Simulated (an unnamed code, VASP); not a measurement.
**MgF2 (Sellaite) in two plane-wave programs**

One calculation is typed for both programs; each brings its own data sets. How far apart do they land? The cell is taken from a series of runs on this material, whose earlier steps may have relaxed, scaled, displaced or heated it; both programs get it as it stands.

Main program and level: unnamed code; plane waves, with VASP 6.6.1 beside it; PBE.

### Step 1. Starting point

It takes space group P4_2/mnm (No. 136, tetragonal). Conventional cell: a = 4.625 Å, b = 4.625 Å, c = 3.052 Å, α = 90.00°, β = 90.00°, γ = 90.00°. Nearest to Mg lie 6 F at 1.98 to 2.00 Å. F has 3 Mg at 1.98 to 2.00 Å nearest. Farther neighbours and most contacts between anions are not listed.

### Step 2. The unnamed code: relaxation of cell and atoms, PBE

The unnamed code runs on its default PAW (the set named soft_2) files.

The relaxed volume is the usual yardstick between codes: in a stiff, nearly cubic crystal its relative difference is about their pressure difference at one cell divided by the bulk modulus.

The input, input.yaml:

```yaml
crystal:
  lattice:
    - [4.625, 0.0, 0.0]
    - [0.0, 4.625, 0.0]
    - [0.0, 0.0, 3.052]
  atoms:
    - { symbol: Mg, position: [0.0, 0.0, 0.0] }
    - { symbol: Mg, position: [0.5, 0.5, 0.5] }
    - { symbol: F, position: [0.303, 0.303, 0.0] }
    - { symbol: F, position: [0.197, 0.803, 0.5] }
    - { symbol: F, position: [0.697, 0.697, 0.0] }
    - { symbol: F, position: [0.803, 0.197, 0.5] }
kpoints:
  mp_grid: { grid: [4, 4, 8] }
hamiltonian:
  xc: pbe
scf:
  occupations: { method: fermi_dirac, width: 0.02 }
relax:
  f_tol: 0.01
  max_steps: 60
  cell: {}
```

On the command line:

```sh
$ dft run input.yaml --threads 3 --pin off --max-ram 92160MiB --backend cuda --events-out ev --progress --plain --runs-dir out --devices 1 --max-vram 13GiB
```

Numbers of over 12 decimals in the logs are rounded to 6 here.

The log of the run:

```text
GPUs: using 1 of 1 available (devices: 1).
Engine: dft, x86_64-unknown-linux-gnu
Pseudopotentials: kind: paw
Pseudopotential: Mg, paw, valence charge 10, recommended cutoff 420 eV (normal), Mg.paw
Pseudopotential: F, paw, valence charge 7, recommended cutoff 420 eV (normal), F.paw
Functional definition: PBE
  parameter kappa = 0.804
  parameter beta = 0.066725
  exchange = pbe_x(kappa = kappa, mu = beta*pi^2/3)
  correlation = pbe_c(beta = beta)
device memory: the entry about to start is reckoned to put 1.0 GiB on a device that reports 46.7 GiB free (of which the cap on the GPU budget leaves the run 13.0 GiB)
GPU FFT provider: cuFFT
GPU libraries: cuBLAS 13.8.2, cuFFT 12.4.0, cuSOLVER 12.3.4
Crystal: 6 atoms, lattice volume = 65.284 Å³
Basis set: ecut = 420 eV, 1259 PW (Γ), exchange–correlation on 64×64×48 points (8 copies of the dense FFT grid, shifted against one another)
Bands: 30, of which v1, the nominal top of the filled ones, is band 24 counted from 1 (23 counted from 0)
Symmetry: 16 space group operations
Space group: P42/mnm (ITA 136), of the structure as read, at distance tolerance 4.0e-5 Å
k-points: 30 of 128
Non-local potential: Mg, projectors of the file, l = 0: 3, l = 1: 2, l = 2: 1
Non-local potential: F, projectors of the file, l = 0: 2, l = 1: 2, l = 2: 1
PAW form: soft (Blöchl's): semilocal exchange-correlation on the pseudo side does not see the compensation charge
PAW one-centre angular grid: Mg, 110 points (default); XC on 64 Gauss nodes
PAW one-centre angular grid: F, 110 points (default); XC on 64 Gauss nodes
Initial density: superposition of atomic densities (neutral atoms: chi_scale 0, normalization atom), corrected by the library's trained network
Initial wavefunctions: pseudopotential atomic-orbital guess
GPU buffer pool allocated for 24576 grid points (all kernels)
GPU transforms: local potential and band sums: pruned to the plane-wave sphere, on 32×32×24
Functional: x = pbe(κ = 0.804, μ = 0.219515), c = pbe(β = 0.066725)
SCF iter   1: F=—  HF=-7091.069294 eV  |F-HF|=—  |Δ(HF+E_count)|=         —  Δρ=6.76e-4  dr2=1.87e-4  ethr=1.77e-3  ⟨swp⟩=6.2  Hψ=4297  notcnv=0
preconditioner: auto → Resta (q_TF=auto, 2.592 Å⁻¹)  ε∞=2.7  [insulator: Δε(μ)=7.128 eV  Ē_g=19.744 eV  σ=0.020 eV  W_gap=1.00  n_scr=18 (ndim 8)  ℏωp=26.0 eV  f_vac=0.092  D(μ)=0.00/eV (n_scr^D=0)  ε∞_Penn≈2.7]
SCF iter   2: F=—  HF=-7091.069495 eV  |F-HF|=—  |Δ(HF+E_count)|=   2.01e-4  Δρ=3.89e-4  dr2=7.62e-5  ethr=3.90e-7  ⟨swp⟩=2.3  Hψ=1969  notcnv=0  defer=22
SCF iter   3: F=—  HF=-7091.069957 eV  |F-HF|=—  |Δ(HF+E_count)|=   4.62e-4  Δρ=1.86e-4  dr2=1.44e-5  ethr=1.59e-7  ⟨swp⟩=2.0  Hψ=1311  notcnv=0  defer=22
SCF iter   4: F=—  HF=-7091.069953 eV  |F-HF|=—  |Δ(HF+E_count)|=   3.56e-6  Δρ=3.88e-5  dr2=9.50e-7  ethr=3.00e-8  ⟨swp⟩=2.0  Hψ=1228  notcnv=0  defer=22
iter 5 did not close the SCF: its close was put off for the readings that it lacked (scf_convergence_deferred on its scf_iter line)
SCF iter   5: F=-7091.069955 eV  HF=-7091.069955 eV  |F-HF|=1.41e-7  |Δ(HF+E_count)|=   1.36e-6  Δρ=1.14e-5  dr2=4.12e-8  ethr=1.98e-9  ⟨swp⟩=2.0  Hψ=1310  notcnv=0  defer=22
SCF iter   6: F=-7091.069955 eV  HF=-7091.069955 eV  |F-HF|=1.55e-9  |Δ(HF+E_count)|=   1.51e-7  Δρ=2.25e-6  dr2=1.97e-9  ethr=8.58e-11  ⟨swp⟩=2.7  Hψ=3055  notcnv=0
SCF 1 converged in 6 iterations: F = -7091.069955 eV  dr2 = 1.97e-9
  greatest PAW one-centre occupation: 1.000 electrons in one spin orbital (limit 2), on the Mg atom at site 1 (counted from 0), in its partial waves of l = 0
relax step   1: F+E_penalty+E_count = -7091.06995466 eV  Δ(F+E_penalty+E_count) = +0.000e0 eV  max|allowed force component| = 1.657e-2 eV/Å  Δτ_max = 0.0000 Å  P = +4.549 GPa  Ω = 65.284 Å³  (6 SCF iters, dr2 threshold 1.00e-7 eV, accepted)
[...]
relax step   6: F+E_penalty+E_count = -7091.10924128 eV  Δ(F+E_penalty+E_count) = +7.253e-4 eV  max|allowed force component| = 4.058e-4 eV/Å  Δτ_max = 0.0001 Å  P = +0.041 GPa  Ω = 68.226 Å³  energy of the carried Pulay correction = -1.178e-3 eV  (4 SCF iters, dr2 threshold 5.71e-7 eV, accepted)
[...]
relax step   7: F+E_penalty+E_count = -7091.10911823 eV  Δ(F+E_penalty+E_count) = +1.230e-4 eV  max|allowed force component| = 3.657e-4 eV/Å  Δτ_max = 0.0000 Å  P = +0.002 GPa  Ω = 68.256 Å³  energy of the carried Pulay correction = -1.307e-3 eV  (4 SCF iters, dr2 threshold 6.93e-9 eV, accepted)
[...]
relax step   8: F+E_penalty+E_count = -7091.11069315 eV  Δ(F+E_penalty+E_count) = -1.575e-3 eV  max|allowed force component| = 4.430e-4 eV/Å  Δτ_max = 0.0000 Å  P = +0.021 GPa  Ω = 68.256 Å³  stress off target by 2.72e-2 GPa  SCF on the basis re-selected at this cell (its energy is not comparable with the rows above)  (5 SCF iters)
basis re-selected at this cell: Δ(F+E_penalty+E_count) = -1.575e-3 eV, ΔP = +0.019 GPa vs the last step (what re-selecting the basis moved, of the pressure what is left beyond the Pulay correction that the steps carried, after the strain that the cell walked since its last selection, with what the two solves' SCF thresholds leave and, on support functions, any second-order correction that the steps lacked; it is no m [...]
SCF converged after 5 iterations
Free energy (F): -7091.110693 eV
Harris-Foulkes:  -7091.110693 eV  (|F-HF|=6.82e-11)
Internal energy: -7091.110693 eV  (E = F + TS)
E sigma→0 (E₀):  -7091.110693 eV
Fermi energy:    5.432799 eV
--- Per-component energies (eV) ---
  E_band       = -839.047564
  E_kinetic    = 985.187319
  E_local      = -5388.504356  (includes V_loc(G=0)·N_el)
  E_nonlocal   = 483.623598
  E_hartree    = 1944.871781
  E_xc         = -380.239867
  E_vxc        = -487.831477  (∫ρ·V_xc dr)
  E_paw        = -1387.947935  (= ΣΔE_a)
  E_vpaw       = -321.274682  (= ΣTr[D̂ρ^β])
  E_aug_tail   = 0.008442  (compensation charges beyond the density's cutoff)
  E_ewald      = -3348.109675
  E_smearing   = -0.000000  (= −TS)
  E_closure    = -0.000000  (closes the sum)
  Σ components = -7091.110693   (vs F -7091.110693, Δ=0.00e0)
--- Forces (eV/Å), atoms counted from 1 ---
  atom   1  Mg    -0.00000000    -0.00000000     0.00000000
  atom   2  Mg     0.00000000    -0.00000000    -0.00000000
  atom   3  F      0.00044300     0.00044300     0.00000000
  atom   4  F     -0.00044300     0.00044300    -0.00000000
  atom   5  F     -0.00044300    -0.00044300    -0.00000000
  atom   6  F      0.00044300    -0.00044300     0.00000000
  max |Σ_I F_I| component: 9.22e-19 eV/Å
--- Stress (GPa, compression-positive) ---
        0.027205       0.000000       0.000000
        0.000000       0.027205       0.000000
        0.000000       0.000000       0.008652
  P = ⅓ Tr σ = 0.0210 GPa (0.210 kbar)
--- Band table (eV; the first three rows and the last of 30) ---
  k-point 0: bands = [... 20 lower, 1.3007, 1.7024, 1.7024, 2.0144, 8.8499, 14.0120, 14.0120, 15.4824, ... 2 higher]
  k-point 1: bands = [... 20 lower, 1.0224, 1.6546, 1.6546, 1.9450, 9.3045, 14.3534, 14.3534, 15.6683, ... 2 higher]
  k-point 2: bands = [... 20 lower, 0.4801, 1.5193, 1.5193, 1.7364, 10.4508, 15.2169, 15.2169, 15.7569, ... 2 higher]
  k-point 29: bands = [... 20 lower, 1.4480, 1.4480, 1.5514, 1.5514, 14.8768, 14.8768, 15.1137, 15.1137, ... 2 higher]
--- Relaxed structure (6 steps of the walk, 6 accepted, 2 SCFs on fresh bases) ---
  F+E_penalty+E_count = -7091.11069315 eV   max|allowed force component| = 4.430e-4 eV/Å   (the final SCF, on the basis selected at the relaxed cell)
  cell:  # Å, volume = 68.2562 Å³
    - [4.697671, 0, 0.0]
    - [0, 4.697671, 0.0]
    - [0.0, 0.0, 3.092977]
  atoms:
    - { symbol: Mg, position: [0, 0, 0.0] }
    - { symbol: Mg, position: [0.5, 0.5, 0.500000] }
    - { symbol: F, position: [0.303562, 0.303562, 0.0] }
    - { symbol: F, position: [0.196438, 0.803562, 0.500000] }
    - { symbol: F, position: [0.696438, 0.696438, 0.0] }
    - { symbol: F, position: [0.803562, 0.196438, 0.500000] }
```

Elapsed: 14 s, on 1 × NVIDIA H100 80GB HBM3 (shared by up to 6 runs) with 3 threads of AMD EPYC 7R13 (Zen 3), shared host; peak memory 0.95 GiB.

### Step 3. VASP: relaxation of cell and atoms, PBE

The same cell, functional, mesh and smearing now go to VASP, with its own data sets.

Lines of VASP's logs that name or quote its potential files are left out.

The input, INCAR:

```
SYSTEM = MgF2
  PREC = Accurate
  ENCUT = 600
  EDIFF = 1E-6
  ISMEAR = -1
  SIGMA = 0.02
  LREAL = .FALSE.
  LASPH = .TRUE.
  NELM = 60
  ALGO = Normal
  ISIF = 3
  LWAVE = .FALSE.
  LCHARG = .FALSE.
  GGA = PE
  IBRION = 2
  NSW = 80
  EDIFFG = -0.01
```

The input, POSCAR:

```
MgF2
1.0
    4.6250000000      0.0000000000      0.0000000000
    0.0000000000      4.6250000000      0.0000000000
    0.0000000000      0.0000000000      3.0520000000
Mg F
2 4
Direct
    0.0000000000      0.0000000000      0.0000000000
    0.5000000000      0.5000000000      0.5000000000
    0.3030000000      0.3030000000      0.0000000000
    0.1970000000      0.8030000000      0.5000000000
    0.6970000000      0.6970000000      0.0000000000
    0.8030000000      0.1970000000      0.5000000000
```

The input, KPOINTS:

```
Automatic mesh
0
G
  4 4 8
  0 0 0
```

Potentials, in the order of the species: Mg and F (PBE family, release 64).

On the command line:

```sh
$ mpirun -np 1 vasp_std > vasp.out
```

The log of the run:

```text
[banner, memory and clock lines left out]
POSCAR found type information on POSCAR MgF
 POSCAR found :  2 types and       6 ions
 LDA part: xc-table for (Slater+PW92), standard interpolation
 POSCAR, INCAR and KPOINTS ok, starting setup
 FFT: planning ... GRIDC
 FFT: planning ... GRID_SOFT
 FFT: planning ... GRID
 WAVECAR not read
 entering main loop
N       E                     dE             d eps       ncg     rms          rms(c)
DAV:   1     0.220444781307E+03    0.22044E+03   -0.19716E+04  1248   0.168E+03
DAV:   2    -0.227588626006E+02   -0.24320E+03   -0.23398E+03  1636   0.353E+02
DAV:   3    -0.340210648750E+02   -0.11262E+02   -0.11235E+02  1408   0.778E+01
DAV:   4    -0.340998631528E+02   -0.78798E-01   -0.78781E-01  1356   0.746E+00
DAV:   5    -0.341003338195E+02   -0.47067E-03   -0.47065E-03  1368   0.590E-01    0.100E+01
DAV:   6    -0.314698356264E+02    0.26305E+01   -0.11136E+01  1376   0.257E+01    0.302E+00
DAV:   7    -0.314903231253E+02   -0.20487E-01   -0.12553E-01  1292   0.254E+00    0.190E+00
DAV:   8    -0.315199553562E+02   -0.29632E-01   -0.53367E-02  1352   0.276E+00    0.176E-01
DAV:   9    -0.315209237580E+02   -0.96840E-03   -0.35971E-03  1392   0.455E-01    0.756E-02
DAV:  10    -0.315211622057E+02   -0.23845E-03   -0.25915E-04  1304   0.143E-01    0.150E-02
DAV:  11    -0.315211630288E+02   -0.82311E-06   -0.31840E-05  1380   0.467E-02    0.727E-03
DAV:  12    -0.315211633557E+02   -0.32689E-06   -0.97192E-06  1328   0.256E-02
   1 F= -.31521163E+02 E0= -.31521163E+02  d E =-.315212E+02
[...]
2 F= -.31544869E+02 E0= -.31544869E+02  d E =-.237055E-01
[...]
3 F= -.31544869E+02 E0= -.31544869E+02  d E =-.237057E-01
[...]
4 F= -.31544861E+02 E0= -.31544861E+02  d E =-.236978E-01
[...]
5 F= -.31545181E+02 E0= -.31545181E+02  d E =-.319994E-03
       N       E                     dE             d eps       ncg     rms          rms(c)
DAV:   1    -0.315452969884E+02   -0.11597E-03   -0.12377E-01  1200   0.328E+00    0.125E-01
DAV:   2    -0.315453581211E+02   -0.61133E-04   -0.27133E-03  1340   0.448E-01    0.592E-02
DAV:   3    -0.315453016269E+02    0.56494E-04   -0.48279E-05  1352   0.779E-02    0.241E-02
DAV:   4    -0.315452903666E+02    0.11260E-04   -0.20479E-05  1352   0.490E-02    0.359E-03
DAV:   5    -0.315452904702E+02   -0.10363E-06   -0.24823E-06  1080   0.128E-02
   6 F= -.31545290E+02 E0= -.31545290E+02  d E =-.429346E-03
[... lines that VASP prints between these steps are left out, but for these:]
 ZBRENT: interpolating
 ZBRENT: accuracy reached
 reached required accuracy - stopping structural energy minimisation
```

From OUTCAR (step 3):

```text
 ion  position               nearest neighbor table
   1  0.000  0.000  0.000-   3 1.98   5 1.98   4 2.00   6 2.00   4 2.00   6 2.00   2 3.61   2 3.61
                             2 3.61   2 3.61   2 3.61   2 3.61   2 3.61   2 3.61
   2  0.500  0.500  0.500-   4 1.98   6 1.98   5 2.00   3 2.00   3 2.00   5 2.00   1 3.61   1 3.61
                             1 3.61   1 3.61   1 3.61   1 3.61   1 3.61   1 3.61
   3  0.303  0.303  0.000-   1 1.98   2 2.00   2 2.00
   4  0.197  0.803  0.500-   2 1.98   1 2.00   1 2.00
   5  0.697  0.697  0.000-   1 1.98   2 2.00   2 2.00
   6  0.803  0.197  0.500-   2 1.98   1 2.00   1 2.00

----------------------------------------------------------------------------------------

  volume of cell :      65.2842

  direct lattice vectors                    reciprocal lattice vectors
     4.625000000  0.000000000  0.000000000     0.216216216  0.000000000  0.000000000
     0.000000000  4.625000000  0.000000000     0.000000000  0.216216216  0.000000000
     0.000000000  0.000000000  3.052000000     0.000000000  0.000000000  0.327653997

 Following reciprocal coordinates:
            Coordinates               Weight
  0.000000  0.000000  0.000000      1.000000
  0.250000  0.000000  0.000000      4.000000
  0.500000  0.000000  0.000000      2.000000
  0.250000  0.250000  0.000000      4.000000
  0.500000  0.250000  0.000000      4.000000
  0.500000  0.500000  0.000000      1.000000
  0.000000  0.000000  0.125000      2.000000
  0.250000  0.000000  0.125000      8.000000
  0.500000  0.000000  0.125000      4.000000
[...]
4     -21.2261      2.00000
      5      -4.4188      2.00000
      6      -4.4188      2.00000
      7      -3.8930      2.00000
      8      -3.8930      2.00000
      9      -3.2664      2.00000
     10      -3.2664      2.00000
     11      -2.6158      2.00000
     12      -2.6158      2.00000
     13      -2.3089      2.00000
     14      -2.3089      2.00000
     15      -1.8703      2.00000
     16      -1.8703      2.00000
     17       8.9716      0.00000
     18       8.9716      0.00000
     19      12.8915      0.00000
     20      12.8915      0.00000

 k-point    16 :       0.2500    0.2500    0.2500
  band No.  band energies     occupation
      1     -21.7193      2.00000
      2     -21.4263      2.00000
      3     -21.2849      2.00000
      4     -21.2213      2.00000
      5      -4.7841      2.00000
      6      -4.3211      2.00000
      7      -3.7358      2.00000
      8      -3.5503      2.00000
      9      -3.4831      2.00000
     10      -2.9440      2.00000
     11      -2.8939      2.00000
     12      -2.6884      2.00000
     13      -2.5624      2.00000
     14      -2.0320      2.00000
     15      -1.9758      2.00000
     16      -1.7438      2.00000
     17       8.0681      0.00000
     18      11.0039      0.00000
     19      11.0206      0.00000
     20      12.9189      0.00000

 k-point    17 :       0.5000    0.2500    0.2500
  band No.  band energies     occupation
      1     -21.5665      2.00000
      2     -21.5665      2.00000
      3     -21.2610      2.00000
      4     -21.2610      2.00000
      5      -4.6017      2.00000
      6      -4.6017      2.00000
      7      -3.7993      2.00000
      8      -3.7993      2.00000
      9      -3.2076      2.00000
     10      -3.2076      2.00000
     11      -2.5724      2.00000
     12      -2.5724      2.00000
     13      -2.2818      2.00000
     14      -2.2818      2.00000
     15      -1.8866      2.00000
     16      -1.8866      2.00000
     17       9.3476      0.00000
     18       9.3476      0.00000
     19      11.9198      0.00000
     20      11.9198      0.00000

 k-point    18 :       0.5000    0.5000    0.2500
  band No.  band energies     occupation
      1     -21.5220      2.00000
      2     -21.5220      2.00000
      3     -21.3066      2.00000
      4     -21.3066      2.00000
      5      -4.7060      2.00000
      6      -4.7060      2.00000
      7      -3.8855      2.00000
      8      -3.8855      2.00000
      9      -2.8277      2.00000
     10      -2.8277      2.00000
     11      -2.8136      2.00000
     12      -2.8136      2.00000
     13      -2.0725      2.00000
     14      -2.0725      2.00000
     15      -2.0210      2.00000
     16      -2.0210      2.00000
     17      10.3756      0.00000
     18      10.3756      0.00000
     19      10.4585      0.00000
     20      10.4585      0.00000

 [... further k-points ...]

------------------------ aborting loop because EDIFF is reached ----------------------------------------

  FORCE on cell =-STRESS in cart. coord.  units (eV):
  Direction    XX          YY          ZZ          XY          YZ          ZX
  --------------------------------------------------------------------------------------
  augment    72.65187    72.65187    71.76202    -0.00000    -0.00000    -0.00000
  -------------------------------------------------------------------------------------
  Total        0.0269056      0.0269056      0.0190605      0.0000000      0.0000000      0.0000000
  in kB        0.6382476      0.6382476      0.4521471      0.0000000      0.0000000      0.0000000
  external PRESSURE =       0.5762141 kB  Pullay stress =       0.0000000 kB

 VOLUME and BASIS-vectors are now :
 -----------------------------------------------------------------------------
  energy-cutoff  :      600.00
  volume of cell :       67.54
      direct lattice vectors                 reciprocal lattice vectors
     4.680660207  0.000000000  0.000000000     0.213645075 -0.000000000  0.000000000
     0.000000000  4.680660207  0.000000000    -0.000000000  0.213645075  0.000000000
     0.000000000  0.000000000  3.082837282     0.000000000  0.000000000  0.324376510

 POSITION                                       TOTAL-FORCE (eV/Angst)
 -----------------------------------------------------------------------------------
      0.00000      0.00000      0.00000        -0.000000      0.000000      0.000000
      2.34033      2.34033      1.54142        -0.000000      0.000000      0.000000
      1.42009      1.42009      0.00000        -0.001711     -0.001711      0.000000
      0.92024      3.76042      1.54142         0.001711     -0.001711      0.000000
      3.26057      3.26057      0.00000         0.001711      0.001711      0.000000
      3.76042      0.92024      1.54142        -0.001711      0.001711      0.000000
 -----------------------------------------------------------------------------------
    total drift:                                0.000000     -0.000000     -0.000000

  FREE ENERGIE OF THE ION-ELECTRON SYSTEM (eV)
  ---------------------------------------------------
  free  energy   TOTEN  =       -31.5452904702 eV

  energy  without entropy=      -31.5452904702  energy(sigma->0) =      -31.54529047

 reached required accuracy - stopping structural energy minimisation

[... 6 further parts left out ...]
```

### Step 4. Differences

Known differences besides the potentials themselves: the data sets hold 48 valence electrons in the unnamed code (on its default PAW (the set named soft_2) files) and 32 in VASP; the cutoff is 420 eV in the unnamed code and 600 eV in VASP; the unnamed code adds a Pulay correction to the stress that steers its cell, VASP none. Total energies have different zeros and are not compared.

Compared:

| quantity | unnamed code | VASP | difference |
| --- | --- | --- | --- |
| volume (Å³) | 68.26 | 67.54 | +1.06 % |
| edge a after relaxation, in the typed setting (Å) | 4.698 | 4.681 | +0.36 % |
| edge c after relaxation, in the typed setting (Å) | 3.093 | 3.083 | +0.33 % |

### Step 5. Outcome

```yaml
difference_in_volume_relaxation_of_cell_and_atoms_pbe: 1.1 %
```

**Reading.** The difference in volume is 1.1 % (relaxation of cell and atoms, PBE), within the 1.2 % picked in this series as the mark of a large difference, as far as the stopping tolerances let one tell. The data sets hold unlike numbers of valence electrons (48 in the unnamed code and 32 in VASP), so part of the differences may come from the potentials. Such differences can come from data sets, numerical settings and the points named under the comparisons, not from the functional's error against experiment.

[Lines on the potential files, build, host, timing and source positions are cut from VASP's logs without a mark.]

[Logs are printed without paths, hosts, clocks, repeated set-up lines and the standing remarks that a program may print on its own settings, such as how far it seeks lower states.]

[Hosts, paths, dates, database ids (printed as entryN), source tags and the programs' standing remarks are cut or masked in the printed files.]

[VASP runs that did not converge can be left out without a line of their own.]
